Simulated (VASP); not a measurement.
# CdAu (Pm-3m) in VASP: a series of runs, part 2 of 2

VASP 6.6.1.

### Step 4. Single point, PBEsol

This run uses another cell than the first one, of 18.26 Å³/atom.

Input file INCAR:

```
SYSTEM = CdAu
PREC = Accurate
ENCUT = 520
EDIFF = 1E-6
ISMEAR = 0
SIGMA = 0.1
LREAL = .FALSE.
LASPH = .TRUE.
NELM = 100
ALGO = Normal
ISIF = 2
LWAVE = .FALSE.
LCHARG = .TRUE.
GGA = PS
LELF = .TRUE.
LVHAR = .TRUE.
NBANDS = 18
```

Input file KPOINTS:

```
Automatic mesh
0
G
  12 12 12
  0 0 0
```

Input file POSCAR:

```
CdAu
1.0
    3.3175604970      0.0000000000      0.0000000000
    0.0000000000      3.3175604970      0.0000000000
    0.0000000000      0.0000000000      3.3175604970
Cd Au
1 1
Direct
    0.5000000000      0.5000000000      0.5000000000
    0.0000000000      0.0000000000      0.0000000000
```

Potentials or basis: VASP PAW PBE potentials, release 64 (Cd, Au).

Command:

```
cat potpaw_PBE.64/Cd/POTCAR potpaw_PBE.64/Au/POTCAR > POTCAR
mpirun -np 1 vasp_std > vasp.out
```

OUTCAR:

```text
SYSTEM = CdAu
   PREC = Accurate
   ENCUT = 520
   EDIFF = 1E-6
   ISMEAR = 0
   LREAL = .FALSE.
   LASPH = .TRUE.
   NELM = 100
   ISIF = 2
   GGA = PS

 ion  position               nearest neighbor table
   1  0.500  0.500  0.500-   2 2.87   2 2.87   2 2.87   2 2.87   2 2.87   2 2.87   2 2.87   2 2.87

   2  0.000  0.000  0.000-   1 2.87   1 2.87   1 2.87   1 2.87   1 2.87   1 2.87   1 2.87   1 2.87

  LATTYP: Found a simple cubic cell.
 ALAT       =     3.3175604970

  Lattice vectors:

 A1 = (   3.3175604970,   0.0000000000,   0.0000000000)
 A2 = (   0.0000000000,   3.3175604970,   0.0000000000)
 A3 = (   0.0000000000,   0.0000000000,   3.3175604970)

Analysis of symmetry for initial positions (statically):
=====================================================================
 Subroutine PRICEL returns:
 Original cell was already a primitive cell.

 Routine SETGRP: Setting up the symmetry group for a
 simple cubic supercell.

 Subroutine GETGRP returns: Found 48 space group operations
 (whereof 48 operations were pure point group operations)
 out of a pool of 48 trial point group operations.

The static configuration has the point symmetry O_h .

Analysis of symmetry for dynamics (positions and initial velocities):
=====================================================================
 Subroutine PRICEL returns:
 Original cell was already a primitive cell.

 Routine SETGRP: Setting up the symmetry group for a
 simple cubic supercell.

 Subroutine GETGRP returns: Found 48 space group operations
 (whereof 48 operations were pure point group operations)
 out of a pool of 48 trial point group operations.

The dynamic configuration has the point symmetry O_h .

 Subroutine INISYM returns: Found 48 space group operations
 (whereof 48 operations are pure point group operations),
 and found     1 'primitive' translations

----------------------------------------------------------------------------------------

                                     Primitive cell

  volume of cell :      36.5138

  direct lattice vectors                    reciprocal lattice vectors
     3.317560497  0.000000000  0.000000000     0.301426304  0.000000000  0.000000000
     0.000000000  3.317560497  0.000000000     0.000000000  0.301426304  0.000000000
     0.000000000  0.000000000  3.317560497     0.000000000  0.000000000  0.301426304

  length of vectors
     3.317560497  3.317560497  3.317560497     0.301426304  0.301426304  0.301426304

  position of ions in fractional coordinates (direct lattice)
     0.500000000  0.500000000  0.500000000
     0.000000000  0.000000000  0.000000000

  ion indices of the primitive-cell ions
   primitive index   ion index
                 1           1
                 2           2

----------------------------------------------------------------------------------------

 KPOINTS: Automatic mesh

Automatic generation of k-mesh.
 Grid dimensions read from file:
 generate k-points for:   12   12   12

 Generating k-lattice:

  Cartesian coordinates                     Fractional coordinates (reciprocal lattice)
     0.025118859  0.000000000  0.000000000     0.083333333  0.000000000  0.000000000
     0.000000000  0.025118859  0.000000000     0.000000000  0.083333333  0.000000000
     0.000000000  0.000000000  0.025118859     0.000000000  0.000000000  0.083333333

  Length of vectors
     0.025118859  0.025118859  0.025118859

  Shift w.r.t. Gamma in fractional coordinates (k-lattice)
     0.000000000  0.000000000  0.000000000

 Subroutine IBZKPT returns following result:
 ===========================================

 Found     84 irreducible k-points:

 Following reciprocal coordinates:
            Coordinates               Weight
  0.000000  0.000000  0.000000      1.000000
  0.083333  0.000000  0.000000      6.000000
  0.166667  0.000000  0.000000      6.000000
  0.250000  0.000000  0.000000      6.000000
  0.333333  0.000000  0.000000      6.000000
  0.416667  0.000000  0.000000      6.000000
[... 16 lines left out ...]
  0.333333  0.333333  0.000000     12.000000
  0.416667  0.333333  0.000000     24.000000
 [... further k-points ...]
   k-points           NKPTS =     84   k-points in BZ     NKDIM =     84   number of bands    NBANDS=     18
   number of dos      NEDOS =    301   number of ions     NIONS =      2
   total plane-waves  NPLWV =  21952
   dimension x,y,z NGX =    28 NGY =   28 NGZ =   28
   dimension x,y,z NGXF=    56 NGYF=   56 NGZF=   56
   ions per type =               1   1
   NGX,Y,Z   is equivalent  to a cutoff of  14.03, 14.03, 14.03 a.u.
   NGXF,Y,Z  is equivalent  to a cutoff of  28.06, 28.06, 28.06 a.u.
 SYSTEM =  CdAu
   PREC   = accura    normal or accurate (medium, high low for compatibility)
   ISTART =      0    job   : 0-new  1-cont  2-samecut
   ICHARG =      2    charge: 1-file 2-atom 10-const
   ISPIN  =      1    spin polarized calculation?
   LNONCOLLINEAR =      F non collinear calculations
   LSORBIT =      F    spin-orbit coupling
   LASPH  =      T    aspherical Exc in radial PAW
   ENCUT  =  520.0 eV  38.22 Ry    6.18 a.u.   6.17  6.17  6.17*2*pi/ulx,y,z
   NELM   =    100;   NELMIN=  2; NELMDL= -5     # of ELM steps
   EDIFF  = 0.1E-05   stopping-criterion for ELM
   LREAL  =      F    real-space projection
   EDIFFG = 0.1E-04   stopping-criterion for IOM
   NSW    =      0    number of steps for IOM
   IBRION =     -1    ionic relax: 0-MD 1-quasi-New 2-CG
   NFREE  =      0    steps in history (QN), initial steepest desc. (CG)
   ISIF   =      2    stress and relaxation
   ISYM   =      2    0-nonsym 1-usesym 2-fastsym
   POTIM  = 0.5000    time-step for ionic-motion
   TEBEG  =    0.0;   TEEND  =   0.0 temperature during run
   PSTRESS=    0.0 pullay stress
   NELECT =      23.0000    total number of electrons
   NUPDOWN=      -1.0000    fix difference up-down
   EMIN   =  10.00;   EMAX   =-10.00  energy-range for DOS
   EFERMI =   0.00;   METHOD = LEGACY
   ISMEAR =     0;   SIGMA  =   0.10  broadening in eV -4-tet -1-fermi 0-gaus
   EFERMI_NEDOS =   21; number of points for ismear=-14 and -15
   IALGO  =     38    algorithm
   IMIX   =      4    mixing-type and parameters
     AMIX     =   0.40;   BMIX     =  1.00
     AMIX_MAG =   1.60;   BMIX_MAG =  1.00
  volume/ion in A,a.u.               =      18.26       123.20
  Fermi-wavevector in a.u.,A,eV,Ry     =   1.403348  2.651942 26.795103  1.969385
  Thomas-Fermi vector in A             =   2.526018
   LORBIT       =      0    0 simple, 1 ext, 2 COOP (PROOUT), +10 PAW based schemes
   GGA     = PS    functional components
   LHFCALC =     F    Hartree Fock is set to
   AEXX    =    0.0000 exact exchange contribution
   IVDW    =     0    specifies the selected vdW correction
   LEPSILON=     F    determine dielectric tensor
   LRPA    =     F    only Hartree local field effects (RPA)
 non-spin polarized calculation
 Gauss-broadening in eV      SIGMA  =   0.10
  energy-cutoff  :      520.00
  volume of cell :       36.51
 maximum number of plane-waves:      1021
 NGX is ok and might be reduce to    28
   NGX = 13   NGY = 13   NGZ = 13

 number of electron      23.0000005 magnetization

 Free energy of the ion-electron system (eV)
  ---------------------------------------------------
  ext. energy  EPLUGINS =         0.00000000
  ---------------------------------------------------
  free energy    TOTEN  =        -5.47192613 eV

  energy without entropy =       -5.46941335  energy(sigma->0) =       -5.47066974

 E-fermi :   6.2756     XC(G=0): -12.3081

 val. band max:        6.2556938433   @ k =   0.3333   0.2500   0.0000
 cond. band min:       6.2857757706   @ k =   0.3333   0.1667   0.1667
 fundamental gap:      0.0300819273
 Fermi energy:         6.2755734044

 k-point     1 :       0.0000    0.0000    0.0000
  band No.  band energies     occupation
      1      -3.6010      2.00000
      2      -3.2514      2.00000
      3      -3.2514      2.00000
      4      -2.4797      2.00000
      5      -2.4797      2.00000
      6      -2.4797      2.00000
[... 10 lines left out ...]
     17      18.1584      0.00000
     18      22.5362      0.00000

 k-point     2 :       0.0833    0.0000    0.0000
  band No.  band energies     occupation
      1      -3.4879      2.00000
      2      -3.2328      2.00000
      3      -3.2094      2.00000
      4      -2.4875      2.00000
      5      -2.4875      2.00000
      6      -2.4695      2.00000
[... 10 lines left out ...]
     17      18.6234      0.00000
     18      22.3592      0.00000
[... 442 lines left out ...]
 k-point    24 :       0.4167    0.3333    0.0000
  band No.  band energies     occupation
      1      -3.2654      2.00000
      2      -2.9724      2.00000
      3      -2.7799      2.00000
      4      -2.6956      2.00000
      5      -2.2567      2.00000
      6       0.1726      2.00000
[... 10 lines left out ...]
     17      18.3925      0.00000
     18      19.0338      0.00000

 [... further k-points ...]
[... 5 lines left out ...]
  --------------------------------------------------------------------------------------
  -------------------------------------------------------------------------------------
  Total        0.1149943      0.1149943      0.1149943     -0.0000000     -0.0000000     -0.0000000
  in kB        5.0458040      5.0458040      5.0458040     -0.0000000     -0.0000000     -0.0000000
  external PRESSURE =       5.0458040 kB  Pullay stress =       0.0000000 kB

 VOLUME and BASIS-vectors are now :
 -----------------------------------------------------------------------------
  energy-cutoff  :      520.00
  volume of cell :       36.51
      direct lattice vectors                 reciprocal lattice vectors
     3.317560497  0.000000000  0.000000000     0.301426304  0.000000000  0.000000000
     0.000000000  3.317560497  0.000000000     0.000000000  0.301426304  0.000000000
     0.000000000  0.000000000  3.317560497     0.000000000  0.000000000  0.301426304

 POSITION                                       TOTAL-FORCE (eV/Angst)
 -----------------------------------------------------------------------------------
      1.65878      1.65878      1.65878         0.000000      0.000000      0.000000
      0.00000      0.00000      0.00000         0.000000      0.000000      0.000000
 -----------------------------------------------------------------------------------
    total drift:                                0.000000      0.000000      0.000000

  FREE ENERGIE OF THE ION-ELECTRON SYSTEM (eV)
  ---------------------------------------------------
  free  energy   TOTEN  =        -5.4719261279 eV

  energy  without entropy=       -5.4694133486  energy(sigma->0) =       -5.47066974
```

stdout:

```text
POSCAR found type information on POSCAR CdAu
 POSCAR found :  2 types and       2 ions
 scaLAPACK will be used
 -----------------------------------------------------------------------------
|                                                                             |
|                                                                             |
|     You enforced a specific xc type in the INCAR file but a different       |
|     I HOPE YOU KNOW WHAT YOU ARE DOING!                                     |
|                                                                             |
 -----------------------------------------------------------------------------

 LDA part: xc-table for (Slater+PW92), standard interpolation
 POSCAR, INCAR and KPOINTS ok, starting setup
 FFT: planning ... GRIDC
 FFT: planning ... GRID_SOFT
 FFT: planning ... GRID
 WAVECAR not read
 entering main loop
```

Wall time 82 s (1 thread of Intel Xeon 8259CL, shared host); peak memory 0.2 GiB.

Results:

| Item | Value |
| --- | --- |
| Free energy | -5.4719 eV |
| Pressure | 0.5 GPa |
| Band gap on the k mesh | zero (an odd number of electrons rules out a gap without spin polarisation) |

Caveat: the PAW data sets were made with another functional, which shifts forces and pressure a little; spin-orbit coupling is left out, which moves the levels of the heavy elements.

### Step 5. Overview

```tsv
cell	gap on the mesh (eV)	pressure (GPa)
a = 3.250 Å, 2 atoms	none	9.4
a = 3.284 Å, 2 atoms	none	4.5
a = 3.318 Å, 2 atoms	none	0.5
```

Alike in all rows: task single point; level PBEsol; potentials or basis VASP PAW PBE potentials, release 64 (Cd, Au); no spin polarisation; k mesh 12 × 12 × 12; cutoff (eV) 520; smearing gaussian 0.1 eV.

Caveats: the PAW data sets were made with another functional, which shifts forces and pressure a little; spin-orbit coupling is left out, which moves the levels of the heavy elements; the cell stands under pressure (at least some runs).

Total energies depend on the potentials used, so only differences within one code and one set of settings carry meaning.

The gap in the log of VASP goes by the Fermi energy; the results here count the filled bands.